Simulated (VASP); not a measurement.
**SrO (Fm-3m): thermal expansion**

Wanted: volume, bulk modulus and heat capacity of SrO against temperature. The start is a cell from a database of measured crystal structures.

Main program and level: VASP 6.6.1; PBEsol; plane waves and PAW (Sr_sv, O).

Most raw output is cut from this account.

The database entry behind the starting cell differs from later determinations by our own check (about 0.5 % short), so it need not match the best structure at ambient conditions.

### 1. The starting structure

Symmetry: Fm-3m, No. 225, cubic system. Conventional cell: a = 5.133 Å, b = 5.133 Å, c = 5.133 Å, α = 90.00°, β = 90.00°, γ = 90.00°. Nearest to Sr lie 6 O at 2.57 Å. Nearest to O lie 6 Sr at 2.57 Å. Farther neighbours and most contacts between anions are not listed.

### 2. Relaxation

The series of volumes is laid round the static minimum, so the cell is relaxed first.

INCAR reads:

```
SYSTEM = SrO
PREC = Accurate
ENCUT = 520
EDIFF = 1E-07
NELM = 100
ISMEAR = 0
SIGMA = 0.05
LREAL = .FALSE.
ALGO = Normal
GGA = PS
NBANDS = 14
LORBIT = 11
LWAVE = .FALSE.
LCHARG = .FALSE.
KPAR = 12
IBRION = 2
NSW = 50
ISIF = 3
EDIFFG = -0.003
```

POSCAR reads:

```
SrO
1.0
    0.0000000000      2.5663000000      2.5663000000
    2.5663000000      0.0000000000      2.5663000000
    2.5663000000      2.5663000000      0.0000000000
Sr O
1 1
Direct
    0.5000000000      0.5000000000      0.5000000000
    0.0000000000      0.0000000000      0.0000000000
```

KPOINTS reads:

```
Automatic mesh
0
Gamma
11 11 11
0 0 0
```

The projector-augmented-wave data sets are Sr_sv and O (PBE family, release 64).

Run with:

```sh
$ mpirun -np 12 vasp_std
```

It took 6.8 s on 12 MPI ranks of AMD EPYC 9R45, shared host; peak memory 2 GiB.

The gap is read on the k-mesh alone, so it is an upper bound where the band edges lie off the mesh. The PAW data sets were made with PBE, which is usual practice but a small mismatch for other functionals. The run keeps the 48 symmetry operations of its start, so it cannot find a distortion of lower symmetry.

Little changed from the start: no atom moved by 0.005 Å and no cell edge by 0.1 %.

This step gave:

| Item | Value |
| --- | --- |
| SCF cycles | 29 |
| electrons | 16 |
| bands | 14 |
| irreducible k-points | 56 |
| symmetry operations | 48 |
| free energy (TOTEN) | -12.64 eV |
| Fermi energy | 1.708 eV |
| pressure | -5.34e-4 GPa |
| metallic | no |
| valence top at k | 0, 0, 0 |
| conduction bottom at k | 0.4545, 0.4545, 0 |
| least direct gap at k | 0.4545, 0.4545, 0 |
| gap on the k-mesh | 3.191 eV |
| least direct gap on the k-mesh | 3.281 eV |

### 3. Second relaxation

A second run rebuilds the plane-wave basis for the relaxed cell; where the first run showed a metal, it also takes Methfessel-Paxton smearing.

INCAR is that of step 2.

POSCAR reads:

```
SrO
1.0
    0.0000000000      2.5669428358      2.5669428358
    2.5669428358      0.0000000000      2.5669428358
    2.5669428358      2.5669428358      0.0000000000
Sr O
1 1
Direct
    0.5000000000      0.5000000000      0.5000000000
    0.0000000000      0.0000000000      0.0000000000
```

KPOINTS is that of step 2.

Run with:

```sh
$ mpirun -np 12 vasp_std
```

Elapsed: 3.4 s, on 12 MPI ranks; peak memory 1.9 GiB; 29 s of CPU time.

Little changed from the start: no atom moved by 0.005 Å and no cell edge by 0.1 %.

This step gave:

```
SCF cycles : 15
pressure   : -4.10e-4 GPa
```

### 4. Static energy at fixed volume, volume scale 1

Each volume needs its static energy, with shape and atoms relaxed at that volume.

INCAR, as its differences from that of step 3:

```diff
@@ -3,3 +3,3 @@
 ENCUT = 520
-EDIFF = 1E-07
+EDIFF = 1E-08
 NELM = 100
@@ -16,4 +16,4 @@
 IBRION = 2
-NSW = 50
-ISIF = 3
-EDIFFG = -0.003
+NSW = 30
+ISIF = 4
+EDIFFG = -0.002
```

POSCAR is that of step 3.

KPOINTS is that of step 3.

Run with:

```sh
$ mpirun -np 12 vasp_std
```

Run time: 3.8 s. Hardware: 12 MPI ranks; peak memory 1.9 GiB.

Little changed from the start: no atom moved by 0.005 Å and no cell edge by 0.1 %.

Numbers from this step:

* SCF cycles: 17
* pressure: -4.36e-6 GPa

### 5. Force constants in the supercell, volume scale 1

System of this step: SrO. The cell holds 54 atoms: 27 Sr and 27 O. Cell: a = 10.891 Å, b = 10.891 Å, c = 10.891 Å, α = 60.0°, β = 60.0°, γ = 60.0°. It derives from SrO, repeated 3×3×3.

Small displacements in a supercell give the force constants. They are interpolated to a mesh of wave vectors without the zone centre, which gives the lowest and highest frequency on that mesh and the vibrational free energy at this volume. The dipole term, which lifts longitudinal modes in polar crystals, is left out.

INCAR reads:

```
SYSTEM = SrO
PREC = Accurate
ENCUT = 520
EDIFF = 1E-07
NELM = 100
ISMEAR = 0
SIGMA = 0.05
LREAL = .FALSE.
ALGO = Normal
GGA = PS
NBANDS = 264
LWAVE = .FALSE.
LCHARG = .FALSE.
KPAR = 4
IBRION = 6
NSW = 1
NFREE = 2
POTIM = 0.015
ISIF = 0
ADDGRID = .TRUE.
```

POSCAR reads:

```
SrO
1.0
    0.0000000000      7.7008285074      7.7008285074
    7.7008285074      0.0000000000      7.7008285074
    7.7008285074      7.7008285074      0.0000000000
Sr O
27 27
Direct
    0.1666666667      0.1666666667      0.1666666667
    0.1666666667      0.1666666667      0.5000000000
    0.1666666667      0.1666666667      0.8333333333
    0.1666666667      0.5000000000      0.1666666667
    0.1666666667      0.5000000000      0.5000000000
    0.1666666667      0.5000000000      0.8333333333
    0.1666666667      0.8333333333      0.1666666667
    0.1666666667      0.8333333333      0.5000000000
    0.1666666667      0.8333333333      0.8333333333
    0.5000000000      0.1666666667      0.1666666667
    0.5000000000      0.1666666667      0.5000000000
    0.5000000000      0.1666666667      0.8333333333
    0.5000000000      0.5000000000      0.1666666667
    0.5000000000      0.5000000000      0.5000000000
    0.5000000000      0.5000000000      0.8333333333
    0.5000000000      0.8333333333      0.1666666667
    0.5000000000      0.8333333333      0.5000000000
    0.5000000000      0.8333333333      0.8333333333
    0.8333333333      0.1666666667      0.1666666667
    0.8333333333      0.1666666667      0.5000000000
    0.8333333333      0.1666666667      0.8333333333
    0.8333333333      0.5000000000      0.1666666667
    0.8333333333      0.5000000000      0.5000000000
    0.8333333333      0.5000000000      0.8333333333
    0.8333333333      0.8333333333      0.1666666667
    0.8333333333      0.8333333333      0.5000000000
    0.8333333333      0.8333333333      0.8333333333
    0.0000000000      0.0000000000      0.0000000000
    0.0000000000      0.0000000000      0.3333333333
    0.0000000000      0.0000000000      0.6666666667
    0.0000000000      0.3333333333      0.0000000000
    0.0000000000      0.3333333333      0.3333333333
    0.0000000000      0.3333333333      0.6666666667
    0.0000000000      0.6666666667      0.0000000000
    0.0000000000      0.6666666667      0.3333333333
    0.0000000000      0.6666666667      0.6666666667
    0.3333333333      0.0000000000      0.0000000000
    0.3333333333      0.0000000000      0.3333333333
    0.3333333333      0.0000000000      0.6666666667
    0.3333333333      0.3333333333      0.0000000000
    0.3333333333      0.3333333333      0.3333333333
    0.3333333333      0.3333333333      0.6666666667
    0.3333333333      0.6666666667      0.0000000000
    0.3333333333      0.6666666667      0.3333333333
    0.3333333333      0.6666666667      0.6666666667
    0.6666666667      0.0000000000      0.0000000000
    0.6666666667      0.0000000000      0.3333333333
    0.6666666667      0.0000000000      0.6666666667
    0.6666666667      0.3333333333      0.0000000000
    0.6666666667      0.3333333333      0.3333333333
    0.6666666667      0.3333333333      0.6666666667
    0.6666666667      0.6666666667      0.0000000000
    0.6666666667      0.6666666667      0.3333333333
    0.6666666667      0.6666666667      0.6666666667
```

KPOINTS reads:

```
Automatic mesh
0
Gamma
2 2 2
0 0 0
```

Run with:

```sh
$ mpirun -np 12 vasp_std
```

The job ended after 15 min (12 MPI ranks; peak memory 17 GiB; 2.5 h of CPU time).

The last energy, forces, stress and levels in OUTCAR belong to the last displaced cell, not to the cell of POSCAR.

This step gave:

* electrons: 432
* bands: 264
* irreducible k-points: 3
* lowest frequency: 8.838 cm⁻¹
* highest frequency: 468.6 cm⁻¹
* zero point energy: 40.43 meV/atom
* free energy 300: -0.9454 meV/atom

Table of vibrational free energy by temperature:

```
temperature (K)  vibrational free energy (meV/atom)
              0                                40.4
             40                                40.3
             80                                39.1
            120                                35.9
            160                                30.7
            200                                23.6
            240                                14.9
            280                                4.67
            320                               -6.87
            360                               -19.6
            400                               -33.4
            440                               -48.2
            480                               -63.8
            520                               -80.3
            560                               -97.6
            600                                -116
            640                                -134
            680                                -153
            720                                -173
            760                                -194
            800                                -215
            840                                -236
            880                                -258
            920                                -281
            960                                -304
           1000                                -327
           1040                                -351
           1080                                -375
           1120                                -399
           1160                                -424
           1200                                -449
           1240                                -475
```

### 6. Static energy at fixed volume, volume scale 1.02

System of this step: SrO. Symmetry: Fm-3m, No. 225, cubic system. The conventional cell has a = 5.168 Å, b = 5.168 Å, c = 5.168 Å, α = 90.00°, β = 90.00°, γ = 90.00°. Nearest to Sr lie 6 O at 2.58 Å. Nearest to O lie 6 Sr at 2.58 Å. Farther neighbours and most contacts between anions are not listed.

INCAR reads:

```
SYSTEM = SrO
PREC = Accurate
ENCUT = 520
EDIFF = 1E-08
NELM = 100
ISMEAR = 0
SIGMA = 0.05
LREAL = .FALSE.
ALGO = Normal
GGA = PS
NBANDS = 14
LORBIT = 11
LWAVE = .FALSE.
LCHARG = .FALSE.
KPAR = 12
IBRION = 2
NSW = 30
ISIF = 4
EDIFFG = -0.002
```

POSCAR reads:

```
SrO
1.0
    0.0000000000      2.5839429527      2.5839429527
    2.5839429527      0.0000000000      2.5839429527
    2.5839429527      2.5839429527      0.0000000000
Sr O
1 1
Direct
    0.5000000000      0.5000000000      0.5000000000
    0.0000000000      0.0000000000      0.0000000000
```

KPOINTS reads:

```
Automatic mesh
0
Gamma
11 11 11
0 0 0
```

Run with:

```sh
$ mpirun -np 12 vasp_std
```

Elapsed: 3.8 s, on 12 MPI ranks; peak memory 1.8 GiB.

Little changed from the start: no atom moved by 0.005 Å and no cell edge by 0.1 %.

### 7. Force constants in the supercell, volume scale 1.02

System of this step: SrO. The cell holds 54 atoms: 27 Sr and 27 O. Cell: a = 10.963 Å, b = 10.963 Å, c = 10.963 Å, α = 60.0°, β = 60.0°, γ = 60.0°. It derives from SrO, repeated 3×3×3.

INCAR reads:

```
SYSTEM = SrO
PREC = Accurate
ENCUT = 520
EDIFF = 1E-07
NELM = 100
ISMEAR = 0
SIGMA = 0.05
LREAL = .FALSE.
ALGO = Normal
GGA = PS
NBANDS = 264
LWAVE = .FALSE.
LCHARG = .FALSE.
KPAR = 4
IBRION = 6
NSW = 1
NFREE = 2
POTIM = 0.015
ISIF = 0
ADDGRID = .TRUE.
```

POSCAR reads:

```
SrO
1.0
    0.0000000000      7.7518288581      7.7518288581
    7.7518288581      0.0000000000      7.7518288581
    7.7518288581      7.7518288581      0.0000000000
Sr O
27 27
Direct
    0.1666666667      0.1666666667      0.1666666667
    0.1666666667      0.1666666667      0.5000000000
    0.1666666667      0.1666666667      0.8333333333
    0.1666666667      0.5000000000      0.1666666667
    0.1666666667      0.5000000000      0.5000000000
    0.1666666667      0.5000000000      0.8333333333
    0.1666666667      0.8333333333      0.1666666667
    0.1666666667      0.8333333333      0.5000000000
    0.1666666667      0.8333333333      0.8333333333
    0.5000000000      0.1666666667      0.1666666667
    0.5000000000      0.1666666667      0.5000000000
    0.5000000000      0.1666666667      0.8333333333
    0.5000000000      0.5000000000      0.1666666667
    0.5000000000      0.5000000000      0.5000000000
    0.5000000000      0.5000000000      0.8333333333
    0.5000000000      0.8333333333      0.1666666667
    0.5000000000      0.8333333333      0.5000000000
    0.5000000000      0.8333333333      0.8333333333
    0.8333333333      0.1666666667      0.1666666667
    0.8333333333      0.1666666667      0.5000000000
    0.8333333333      0.1666666667      0.8333333333
    0.8333333333      0.5000000000      0.1666666667
    0.8333333333      0.5000000000      0.5000000000
    0.8333333333      0.5000000000      0.8333333333
    0.8333333333      0.8333333333      0.1666666667
    0.8333333333      0.8333333333      0.5000000000
    0.8333333333      0.8333333333      0.8333333333
    0.0000000000      0.0000000000      0.0000000000
    0.0000000000      0.0000000000      0.3333333333
    0.0000000000      0.0000000000      0.6666666667
    0.0000000000      0.3333333333      0.0000000000
    0.0000000000      0.3333333333      0.3333333333
    0.0000000000      0.3333333333      0.6666666667
    0.0000000000      0.6666666667      0.0000000000
    0.0000000000      0.6666666667      0.3333333333
    0.0000000000      0.6666666667      0.6666666667
    0.3333333333      0.0000000000      0.0000000000
    0.3333333333      0.0000000000      0.3333333333
    0.3333333333      0.0000000000      0.6666666667
    0.3333333333      0.3333333333      0.0000000000
    0.3333333333      0.3333333333      0.3333333333
    0.3333333333      0.3333333333      0.6666666667
    0.3333333333      0.6666666667      0.0000000000
    0.3333333333      0.6666666667      0.3333333333
    0.3333333333      0.6666666667      0.6666666667
    0.6666666667      0.0000000000      0.0000000000
    0.6666666667      0.0000000000      0.3333333333
    0.6666666667      0.0000000000      0.6666666667
    0.6666666667      0.3333333333      0.0000000000
    0.6666666667      0.3333333333      0.3333333333
    0.6666666667      0.3333333333      0.6666666667
    0.6666666667      0.6666666667      0.0000000000
    0.6666666667      0.6666666667      0.3333333333
    0.6666666667      0.6666666667      0.6666666667
```

KPOINTS reads:

```
Automatic mesh
0
Gamma
2 2 2
0 0 0
```

Run with:

```sh
$ mpirun -np 12 vasp_std
```

The job ended after 15 min (12 MPI ranks; peak memory 16 GiB; 2.5 h of CPU time).

### 8. Static energy at fixed volume, volume scale 1.04

System of this step: SrO. It takes space group Fm-3m (No. 225, cubic). The conventional cell has a = 5.201 Å, b = 5.201 Å, c = 5.201 Å, α = 90.00°, β = 90.00°, γ = 90.00°. Sr has 6 O at 2.60 Å nearest. Nearest to O lie 6 Sr at 2.60 Å. Farther neighbours and most contacts between anions are not listed.

INCAR reads:

```
SYSTEM = SrO
PREC = Accurate
ENCUT = 520
EDIFF = 1E-08
NELM = 100
ISMEAR = 0
SIGMA = 0.05
LREAL = .FALSE.
ALGO = Normal
GGA = PS
NBANDS = 14
LORBIT = 11
LWAVE = .FALSE.
LCHARG = .FALSE.
KPAR = 12
IBRION = 2
NSW = 30
ISIF = 4
EDIFFG = -0.002
```

POSCAR reads:

```
SrO
1.0
    0.0000000000      2.6007222732      2.6007222732
    2.6007222732      0.0000000000      2.6007222732
    2.6007222732      2.6007222732      0.0000000000
Sr O
1 1
Direct
    0.5000000000      0.5000000000      0.5000000000
    0.0000000000      0.0000000000      0.0000000000
```

KPOINTS reads:

```
Automatic mesh
0
Gamma
11 11 11
0 0 0
```

Run with:

```sh
$ mpirun -np 12 vasp_std
```

It took 4 s on 12 MPI ranks; peak memory 1.9 GiB; 34 s of CPU time.

Little changed from the start: no atom moved by 0.005 Å and no cell edge by 0.1 %.

### 9. Force constants in the supercell, volume scale 1.04

System of this step: SrO. The cell holds 54 atoms: 27 Sr and 27 O. Its edges and angles: a = 11.034 Å, b = 11.034 Å, c = 11.034 Å, α = 60.0°, β = 60.0°, γ = 60.0°. It derives from SrO, repeated 3×3×3.

INCAR reads:

```
SYSTEM = SrO
PREC = Accurate
ENCUT = 520
EDIFF = 1E-07
NELM = 100
ISMEAR = 0
SIGMA = 0.05
LREAL = .FALSE.
ALGO = Normal
GGA = PS
NBANDS = 264
LWAVE = .FALSE.
LCHARG = .FALSE.
KPAR = 4
IBRION = 6
NSW = 1
NFREE = 2
POTIM = 0.015
ISIF = 0
ADDGRID = .TRUE.
```

POSCAR reads:

```
SrO
1.0
    0.0000000000      7.8021668196      7.8021668196
    7.8021668196      0.0000000000      7.8021668196
    7.8021668196      7.8021668196      0.0000000000
Sr O
27 27
Direct
    0.1666666667      0.1666666667      0.1666666667
    0.1666666667      0.1666666667      0.5000000000
    0.1666666667      0.1666666667      0.8333333333
    0.1666666667      0.5000000000      0.1666666667
    0.1666666667      0.5000000000      0.5000000000
    0.1666666667      0.5000000000      0.8333333333
    0.1666666667      0.8333333333      0.1666666667
    0.1666666667      0.8333333333      0.5000000000
    0.1666666667      0.8333333333      0.8333333333
    0.5000000000      0.1666666667      0.1666666667
    0.5000000000      0.1666666667      0.5000000000
    0.5000000000      0.1666666667      0.8333333333
    0.5000000000      0.5000000000      0.1666666667
    0.5000000000      0.5000000000      0.5000000000
    0.5000000000      0.5000000000      0.8333333333
    0.5000000000      0.8333333333      0.1666666667
    0.5000000000      0.8333333333      0.5000000000
    0.5000000000      0.8333333333      0.8333333333
    0.8333333333      0.1666666667      0.1666666667
    0.8333333333      0.1666666667      0.5000000000
    0.8333333333      0.1666666667      0.8333333333
    0.8333333333      0.5000000000      0.1666666667
    0.8333333333      0.5000000000      0.5000000000
    0.8333333333      0.5000000000      0.8333333333
    0.8333333333      0.8333333333      0.1666666667
    0.8333333333      0.8333333333      0.5000000000
    0.8333333333      0.8333333333      0.8333333333
    0.0000000000      0.0000000000      0.0000000000
    0.0000000000      0.0000000000      0.3333333333
    0.0000000000      0.0000000000      0.6666666667
    0.0000000000      0.3333333333      0.0000000000
    0.0000000000      0.3333333333      0.3333333333
    0.0000000000      0.3333333333      0.6666666667
    0.0000000000      0.6666666667      0.0000000000
    0.0000000000      0.6666666667      0.3333333333
    0.0000000000      0.6666666667      0.6666666667
    0.3333333333      0.0000000000      0.0000000000
    0.3333333333      0.0000000000      0.3333333333
    0.3333333333      0.0000000000      0.6666666667
    0.3333333333      0.3333333333      0.0000000000
    0.3333333333      0.3333333333      0.3333333333
    0.3333333333      0.3333333333      0.6666666667
    0.3333333333      0.6666666667      0.0000000000
    0.3333333333      0.6666666667      0.3333333333
    0.3333333333      0.6666666667      0.6666666667
    0.6666666667      0.0000000000      0.0000000000
    0.6666666667      0.0000000000      0.3333333333
    0.6666666667      0.0000000000      0.6666666667
    0.6666666667      0.3333333333      0.0000000000
    0.6666666667      0.3333333333      0.3333333333
    0.6666666667      0.3333333333      0.6666666667
    0.6666666667      0.6666666667      0.0000000000
    0.6666666667      0.6666666667      0.3333333333
    0.6666666667      0.6666666667      0.6666666667
```

KPOINTS reads:

```
Automatic mesh
0
Gamma
2 2 2
0 0 0
```

Run with:

```sh
$ mpirun -np 12 vasp_std
```

The job ended after 16 min (12 MPI ranks; peak memory 16 GiB).

### 10. Static energy at fixed volume, volume scale 0.98

System of this step: SrO. Symmetry: Fm-3m, No. 225, cubic system. Conventional cell: a = 5.099 Å, b = 5.099 Å, c = 5.099 Å, α = 90.00°, β = 90.00°, γ = 90.00°. Nearest to Sr lie 6 O at 2.55 Å. O has 6 Sr at 2.55 Å nearest. Farther neighbours and most contacts between anions are not listed.

INCAR reads:

```
SYSTEM = SrO
PREC = Accurate
ENCUT = 520
EDIFF = 1E-08
NELM = 100
ISMEAR = 0
SIGMA = 0.05
LREAL = .FALSE.
ALGO = Normal
GGA = PS
NBANDS = 14
LORBIT = 11
LWAVE = .FALSE.
LCHARG = .FALSE.
KPAR = 12
IBRION = 2
NSW = 30
ISIF = 4
EDIFFG = -0.002
```

POSCAR reads:

```
SrO
1.0
    0.0000000000      2.5497145124      2.5497145124
    2.5497145124      0.0000000000      2.5497145124
    2.5497145124      2.5497145124      0.0000000000
Sr O
1 1
Direct
    0.5000000000      0.5000000000      0.5000000000
    0.0000000000      0.0000000000      0.0000000000
```

KPOINTS reads:

```
Automatic mesh
0
Gamma
11 11 11
0 0 0
```

Run with:

```sh
$ mpirun -np 12 vasp_std
```

It took 3.8 s on 12 MPI ranks; peak memory 1.9 GiB; 32 s of CPU time.

Little changed from the start: no atom moved by 0.005 Å and no cell edge by 0.1 %.

[end of part 1 of 3]

[Lines on the potential files, build, host, timing and source positions are cut from VASP's logs without a mark.]

[Logs are printed without paths, hosts, clocks, repeated set-up lines and the standing remarks that a program may print on its own settings, such as how far it seeks lower states.]

[Hosts, paths, dates, database ids (printed as entryN), source tags and the programs' standing remarks are cut or masked in the printed files.]

[In band tables of VASP the shares of atoms and orbitals are scaled to a sum of 1 inside the atoms' spheres.]
